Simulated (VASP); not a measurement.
# Tb (P6_3/mmc) in VASP: single point with PBEsol+U

Aim: the single point of Tb with PBEsol+U.

All numbers are computed with VASP 6.6.1; they aren't measurements. Logs are shortened: lines on timing, memory, paths and dates and some standing lists are left out, and cuts for length are marked.

### 1 The cell of the first run

It takes space group P6_3/mmc (No. 194, hexagonal). Conventional cell: a = 3.525 Å, b = 3.525 Å, c = 5.619 Å, α = 90.00°, β = 90.00°, γ = 120.00°. Within 4.6 Å of Tb (site symmetry -6m2) lie 12 Tb at 3.47 to 3.53 Å.

### 2 Single point, PBEsol+U, collinear spin, antiferromagnetic start

File INCAR:

```
SYSTEM = Tb
PREC = Accurate ; ENCUT = 520
EDIFF = 1E-7 ; ISMEAR = 0
SIGMA = 0.1 ; LREAL = .False.
LASPH = .True. ; NELM = 150
ALGO = Normal ; ISIF = 2
LWAVE = .False. ; LCHARG = .False.
ISPIN = 2 ; MAGMOM = 6 -6
LORBIT = 11 ; LMAXMIX = 6
LDAU = .True. ; LDAUTYPE = 2
LDAUL = 3 ; LDAUU = 6
LDAUJ = 0 ; LDAUPRINT = 1
GGA = PS ; NBANDS = 30
```

File KPOINTS:

```
regular mesh
0
Gamma
  12 12 6
  0 0 0
```

File POSCAR:

```
Tb
1.0
    3.5252321721      0.0000000000      0.0000000000
   -1.7626160861      3.0529406153      0.0000000000
    0.0000000000      0.0000000000      5.6190170030
Tb
2
Direct
    0.3333333333      0.6666666667      0.2500000000
    0.6666666667      0.3333333333      0.7500000000
```

Potentials or basis: VASP PAW PBE potentials, release 64 (Tb).

The run is started by

```bash
$ cat potpaw_PBE.64/Tb/POTCAR > POTCAR
$ mpirun -np 1 vasp_std > vasp.out
```

OUTCAR:

```text
SYSTEM = Tb
   PREC = Accurate
   ENCUT = 520
   EDIFF = 1E-7
   ISMEAR = 0
   LREAL = .False.
   LASPH = .True.
   NELM = 150
   ISIF = 2
   ISPIN = 2
   LORBIT = 11
   GGA = PS

 ion  position               nearest neighbor table
   1  0.333  0.667  0.250-   2 3.47   2 3.47   2 3.47   2 3.47   2 3.47   2 3.47
   2  0.667  0.333  0.750-   1 3.47   1 3.47   1 3.47   1 3.47   1 3.47   1 3.47

  LATTYP: Found a hexagonal cell.
 ALAT       =     3.5252321721
 C/A-ratio  =     1.5939423926

  Lattice vectors:

 A1 = (   3.5252321721,   0.0000000000,   0.0000000000)
 A2 = (  -1.7626160861,   3.0529406153,   0.0000000000)
 A3 = (   0.0000000000,   0.0000000000,   5.6190170030)

Analysis of symmetry for initial positions (statically):
=====================================================================
 Subroutine PRICEL returns:
 Original cell was already a primitive cell.

 Routine SETGRP: Setting up the symmetry group for a
 hexagonal supercell.

 Subroutine GETGRP returns: Found 24 space group operations
 (whereof 12 operations were pure point group operations)
 out of a pool of 24 trial point group operations.

The static configuration has the point symmetry D_3d.
 The point group associated with its full space group is D_6h.

Analysis of symmetry for dynamics (positions and initial velocities):
=====================================================================
 Subroutine PRICEL returns:
 Original cell was already a primitive cell.

 Routine SETGRP: Setting up the symmetry group for a
 hexagonal supercell.

 Subroutine GETGRP returns: Found 24 space group operations
 (whereof 12 operations were pure point group operations)
 out of a pool of 24 trial point group operations.

The dynamic configuration has the point symmetry D_3d.
 The point group associated with its full space group is D_6h.

Analysis of structural, dynamic, and magnetic symmetry:
=====================================================================
 Subroutine PRICEL returns:
 Original cell was already a primitive cell.

 Routine SETGRP: Setting up the symmetry group for a
 hexagonal supercell.

 Subroutine GETGRP returns: Found 24 space group operations
 (whereof 12 operations were pure point group operations)
 out of a pool of 24 trial point group operations.

The overall configuration has the point symmetry D_3d.
 The point group associated with its full space group is D_6h.
[... 181 lines left out ...]
  o =  0.9901  v = -0.0000 -0.9222  0.0000 -0.0000 -0.0000 -0.3868  0.0000  0.0000  0.0000  0.0000  0.0000  0.0000  0.0000  0.0000      0.0000  0.0000  0.0000  0.0000  0.0000  0.0000  0.0000  0.0000  0.0000  0.0000  0.0000  0.0000  0.0000  0.0000
  o =  0.9906  v =  0.0000  0.0000 -0.0000  0.0000  0.0000 -0.0000  1.0000  0.0000  0.0000  0.0000  0.0000  0.0000  0.0000  0.0000      0.0000  0.0000  0.0000  0.0000  0.0000  0.0000  0.0000  0.0000  0.0000  0.0000  0.0000  0.0000  0.0000  0.0000
  o =  0.9914  v = -1.0000  0.0000 -0.0000  0.0000 -0.0000  0.0000  0.0000  0.0000  0.0000  0.0000  0.0000  0.0000  0.0000  0.0000      0.0000  0.0000  0.0000  0.0000  0.0000  0.0000  0.0000  0.0000  0.0000  0.0000  0.0000  0.0000  0.0000  0.0000

atom =   2  type =  1  l = 3

 onsite density matrix

spin component  1

  0.0013 -0.0000  0.0000 -0.0000  0.0000  0.0000 -0.0000
 -0.0000  0.0014 -0.0000  0.0000 -0.0000 -0.0000  0.0000
  0.0000 -0.0000  0.5662  0.0000 -0.0000 -0.0000 -0.0000
 -0.0000  0.0000  0.0000  0.0022 -0.0000  0.0000  0.0000
  0.0000 -0.0000 -0.0000 -0.0000  0.5662 -0.0000  0.0000
  0.0000 -0.0000 -0.0000  0.0000 -0.0000  0.0014 -0.0000
 -0.0000  0.0000 -0.0000  0.0000  0.0000 -0.0000  0.0006

spin component  2

  0.9914 -0.0000  0.0000 -0.0000  0.0000 -0.0000 -0.0000
 -0.0000  0.9901  0.0000  0.0000 -0.0000  0.0000 -0.0000
  0.0000  0.0000  0.9884 -0.0000 -0.0000  0.0000 -0.0000
 -0.0000  0.0000 -0.0000  0.9887  0.0000  0.0000 -0.0000
  0.0000 -0.0000 -0.0000  0.0000  0.9884  0.0000  0.0000
 -0.0000  0.0000  0.0000  0.0000  0.0000  0.9901 -0.0000
 -0.0000 -0.0000 -0.0000 -0.0000  0.0000 -0.0000  0.9906

 occupancies and eigenvectors

  o =  0.0006  v = -0.0000  0.0000 -0.0000  0.0000  0.0000 -0.0000 -1.0000  0.0000  0.0000  0.0000  0.0000  0.0000  0.0000  0.0000      0.0000  0.0000  0.0000  0.0000  0.0000  0.0000  0.0000  0.0000  0.0000  0.0000  0.0000  0.0000  0.0000  0.0000
  o =  0.0013  v =  1.0000  0.0000 -0.0000  0.0000 -0.0000 -0.0000 -0.0000  0.0000  0.0000  0.0000  0.0000  0.0000  0.0000  0.0000      0.0000  0.0000  0.0000  0.0000  0.0000  0.0000  0.0000  0.0000  0.0000  0.0000  0.0000  0.0000  0.0000  0.0000
  o =  0.0014  v =  0.0000  0.3401 -0.0000 -0.0000 -0.0000  0.9404  0.0000  0.0000  0.0000  0.0000  0.0000  0.0000  0.0000  0.0000      0.0000  0.0000  0.0000  0.0000  0.0000  0.0000  0.0000  0.0000  0.0000  0.0000  0.0000  0.0000  0.0000  0.0000
  o =  0.0014  v = -0.0000  0.9404  0.0000 -0.0000 -0.0000 -0.3401  0.0000  0.0000  0.0000  0.0000  0.0000  0.0000  0.0000  0.0000      0.0000  0.0000  0.0000  0.0000  0.0000  0.0000  0.0000  0.0000  0.0000  0.0000  0.0000  0.0000  0.0000  0.0000
  o =  0.0022  v =  0.0000 -0.0000 -0.0000 -1.0000 -0.0000 -0.0000 -0.0000  0.0000  0.0000  0.0000  0.0000  0.0000  0.0000  0.0000      0.0000  0.0000  0.0000  0.0000  0.0000  0.0000  0.0000  0.0000  0.0000  0.0000  0.0000  0.0000  0.0000  0.0000
  o =  0.5662  v = -0.0000 -0.0000 -0.5381 -0.0000 -0.8429 -0.0000  0.0000  0.0000  0.0000  0.0000  0.0000  0.0000  0.0000  0.0000      0.0000  0.0000  0.0000  0.0000  0.0000  0.0000  0.0000  0.0000  0.0000  0.0000  0.0000  0.0000  0.0000  0.0000
  o =  0.5662  v =  0.0000  0.0000 -0.8429 -0.0000  0.5381 -0.0000  0.0000  0.0000  0.0000  0.0000  0.0000  0.0000  0.0000  0.0000      0.0000  0.0000  0.0000  0.0000  0.0000  0.0000  0.0000  0.0000  0.0000  0.0000  0.0000  0.0000  0.0000  0.0000
  o =  0.9884  v =  0.0000  0.0000  0.0000  0.0000  0.0000  0.0000  0.0000  0.0000  0.0000 -0.5381  0.0000 -0.8429 -0.0000 -0.0000      0.0000  0.0000  0.0000  0.0000  0.0000  0.0000  0.0000  0.0000  0.0000  0.0000  0.0000  0.0000  0.0000  0.0000
  o =  0.9884  v =  0.0000  0.0000  0.0000  0.0000  0.0000  0.0000  0.0000 -0.0000  0.0000 -0.8429  0.0000  0.5381 -0.0000 -0.0000      0.0000  0.0000  0.0000  0.0000  0.0000  0.0000  0.0000  0.0000  0.0000  0.0000  0.0000  0.0000  0.0000  0.0000
  o =  0.9887  v =  0.0000  0.0000  0.0000  0.0000  0.0000  0.0000  0.0000 -0.0000  0.0000 -0.0000 -1.0000  0.0000  0.0000 -0.0000      0.0000  0.0000  0.0000  0.0000  0.0000  0.0000  0.0000  0.0000  0.0000  0.0000  0.0000  0.0000  0.0000  0.0000
  o =  0.9901  v =  0.0000  0.0000  0.0000  0.0000  0.0000  0.0000  0.0000 -0.0000 -0.9983 -0.0000 -0.0000  0.0000  0.0583 -0.0000      0.0000  0.0000  0.0000  0.0000  0.0000  0.0000  0.0000  0.0000  0.0000  0.0000  0.0000  0.0000  0.0000  0.0000
  o =  0.9901  v =  0.0000  0.0000  0.0000  0.0000  0.0000  0.0000  0.0000 -0.0000 -0.0583  0.0000 -0.0000 -0.0000 -0.9983 -0.0000      0.0000  0.0000  0.0000  0.0000  0.0000  0.0000  0.0000  0.0000  0.0000  0.0000  0.0000  0.0000  0.0000  0.0000
  o =  0.9906  v =  0.0000  0.0000  0.0000  0.0000  0.0000  0.0000  0.0000  0.0000 -0.0000 -0.0000 -0.0000  0.0000 -0.0000  1.0000      0.0000  0.0000  0.0000  0.0000  0.0000  0.0000  0.0000  0.0000  0.0000  0.0000  0.0000  0.0000  0.0000  0.0000
  o =  0.9914  v =  0.0000  0.0000  0.0000  0.0000  0.0000  0.0000  0.0000 -1.0000  0.0000 -0.0000  0.0000 -0.0000  0.0000  0.0000      0.0000  0.0000  0.0000  0.0000  0.0000  0.0000  0.0000  0.0000  0.0000  0.0000  0.0000  0.0000  0.0000  0.0000

 number of electron      37.9999985 magnetization       0.0000000

 Free energy of the ion-electron system (eV)
  ---------------------------------------------------
  ext. energy  EPLUGINS =         0.00000000
  ---------------------------------------------------
  free energy    TOTEN  =       -15.53295852 eV

  energy without entropy =      -15.43259407  energy(sigma->0) =      -15.48277629

 E-fermi :   3.0533     XC(G=0): -10.5028

 val. band max:        3.0526904577   @ k =   0.3333   0.0000   0.5000
 cond. band min:       3.0536947143   @ k =   0.2500   0.1667   0.0000
 fundamental gap:      0.0010042566
 Fermi energy:         3.0533098000

 spin component 1

 k-point     1 :       0.0000    0.0000    0.0000
  band No.  band energies     occupation
      1     -43.0501      1.00000
      2     -40.3847      1.00000
      3     -19.5914      1.00000
      4     -19.5914      1.00000
      5     -19.3456      1.00000
      6     -17.4833      1.00000
[... 1577 lines left out ...]
     29       7.2549      0.00000
     30       7.3237      0.00000

 [... further k-points ...]

------------------------ aborting loop because EDIFF is reached ----------------------------------------

  FORCE on cell =-STRESS in cart. coord.  units (eV):
  Direction    XX          YY          ZZ          XY          YZ          ZX
  --------------------------------------------------------------------------------------
  -------------------------------------------------------------------------------------
  Total        0.6622337      0.6622337      0.6673024     -0.0000000      0.0000000      0.0000000
  in kB       17.5450821     17.5450821     17.6793730     -0.0000000      0.0000000      0.0000000
  external PRESSURE =      17.5898457 kB  Pullay stress =       0.0000000 kB

 VOLUME and BASIS-vectors are now :
 -----------------------------------------------------------------------------
  energy-cutoff  :      520.00
  volume of cell :       60.47
      direct lattice vectors                 reciprocal lattice vectors
     3.525232172  0.000000000  0.000000000     0.283669260  0.163776523  0.000000000
    -1.762616086  3.052940615  0.000000000     0.000000000  0.327553047  0.000000000
     0.000000000  0.000000000  5.619017003     0.000000000  0.000000000  0.177967071

 POSITION                                       TOTAL-FORCE (eV/Angst)
 -----------------------------------------------------------------------------------
     -0.00000      2.03529      1.40475        -0.000000      0.000000      0.000000
      1.76262      1.01765      4.21426         0.000000     -0.000000      0.000000
 -----------------------------------------------------------------------------------
    total drift:                               -0.000000      0.000000     -0.000000

  FREE ENERGIE OF THE ION-ELECTRON SYSTEM (eV)
  ---------------------------------------------------
  free  energy   TOTEN  =       -15.5329585171 eV

  energy  without entropy=      -15.4325940659  energy(sigma->0) =      -15.48277629

 total charge

# of ion       s       p       d       f       tot
--------------------------------------------------
    1        2.090   5.583   0.581   8.061  16.315
    2        2.090   5.583   0.581   8.061  16.315
--------------------------------------------------
tot          4.181  11.167   1.162  16.122  32.631

 magnetization (x)

# of ion       s       p       d       f       tot
--------------------------------------------------
    1        0.006  -0.038   0.153   5.784   5.905
    2       -0.006   0.038  -0.153  -5.784  -5.905
--------------------------------------------------
tot          0.000   0.000   0.000   0.000   0.000
```

Run time: 21 min. Hardware: 1 thread of Intel Xeon Platinum 8375C at 2.90GHz (Ice Lake), shared host; peak memory 0.37 GiB.

What came out:

```yaml
Free_energy: -15.5330 eV
Pressure: 1.8 GPa
Band_gap_on_the_k_mesh: zero (filled and empty bands overlap)
Net_moment: 0.00 μB per cell
Site_moments: Tb +5.91, -5.91 μB
Valence_electrons_inside_the_program's_atomic_spheres: Tb 16.32
```

Eigenvalues of the final occupation matrices:
```csv
site,spin,trace,eigenvalues
site 1 f,1,6.93,0.99 0.99 0.99 0.99 0.99 0.99 0.99
site 1 f,2,1.14,0.00 0.00 0.00 0.00 0.00 0.57 0.57
site 2 f,1,1.14,0.00 0.00 0.00 0.00 0.00 0.57 0.57
site 2 f,2,6.93,0.99 0.99 0.99 0.99 0.99 0.99 0.99
```

Caveat: the magnetic or orbital state may not be the lowest; the antiferromagnetic order is the one typed at the start, and another may lie lower; the PAW data sets were made with another functional, which shifts forces and pressure a little; spin-orbit coupling is left out, which moves the levels of the heavy elements. The state reached can hang on the start; a lower one may exist.
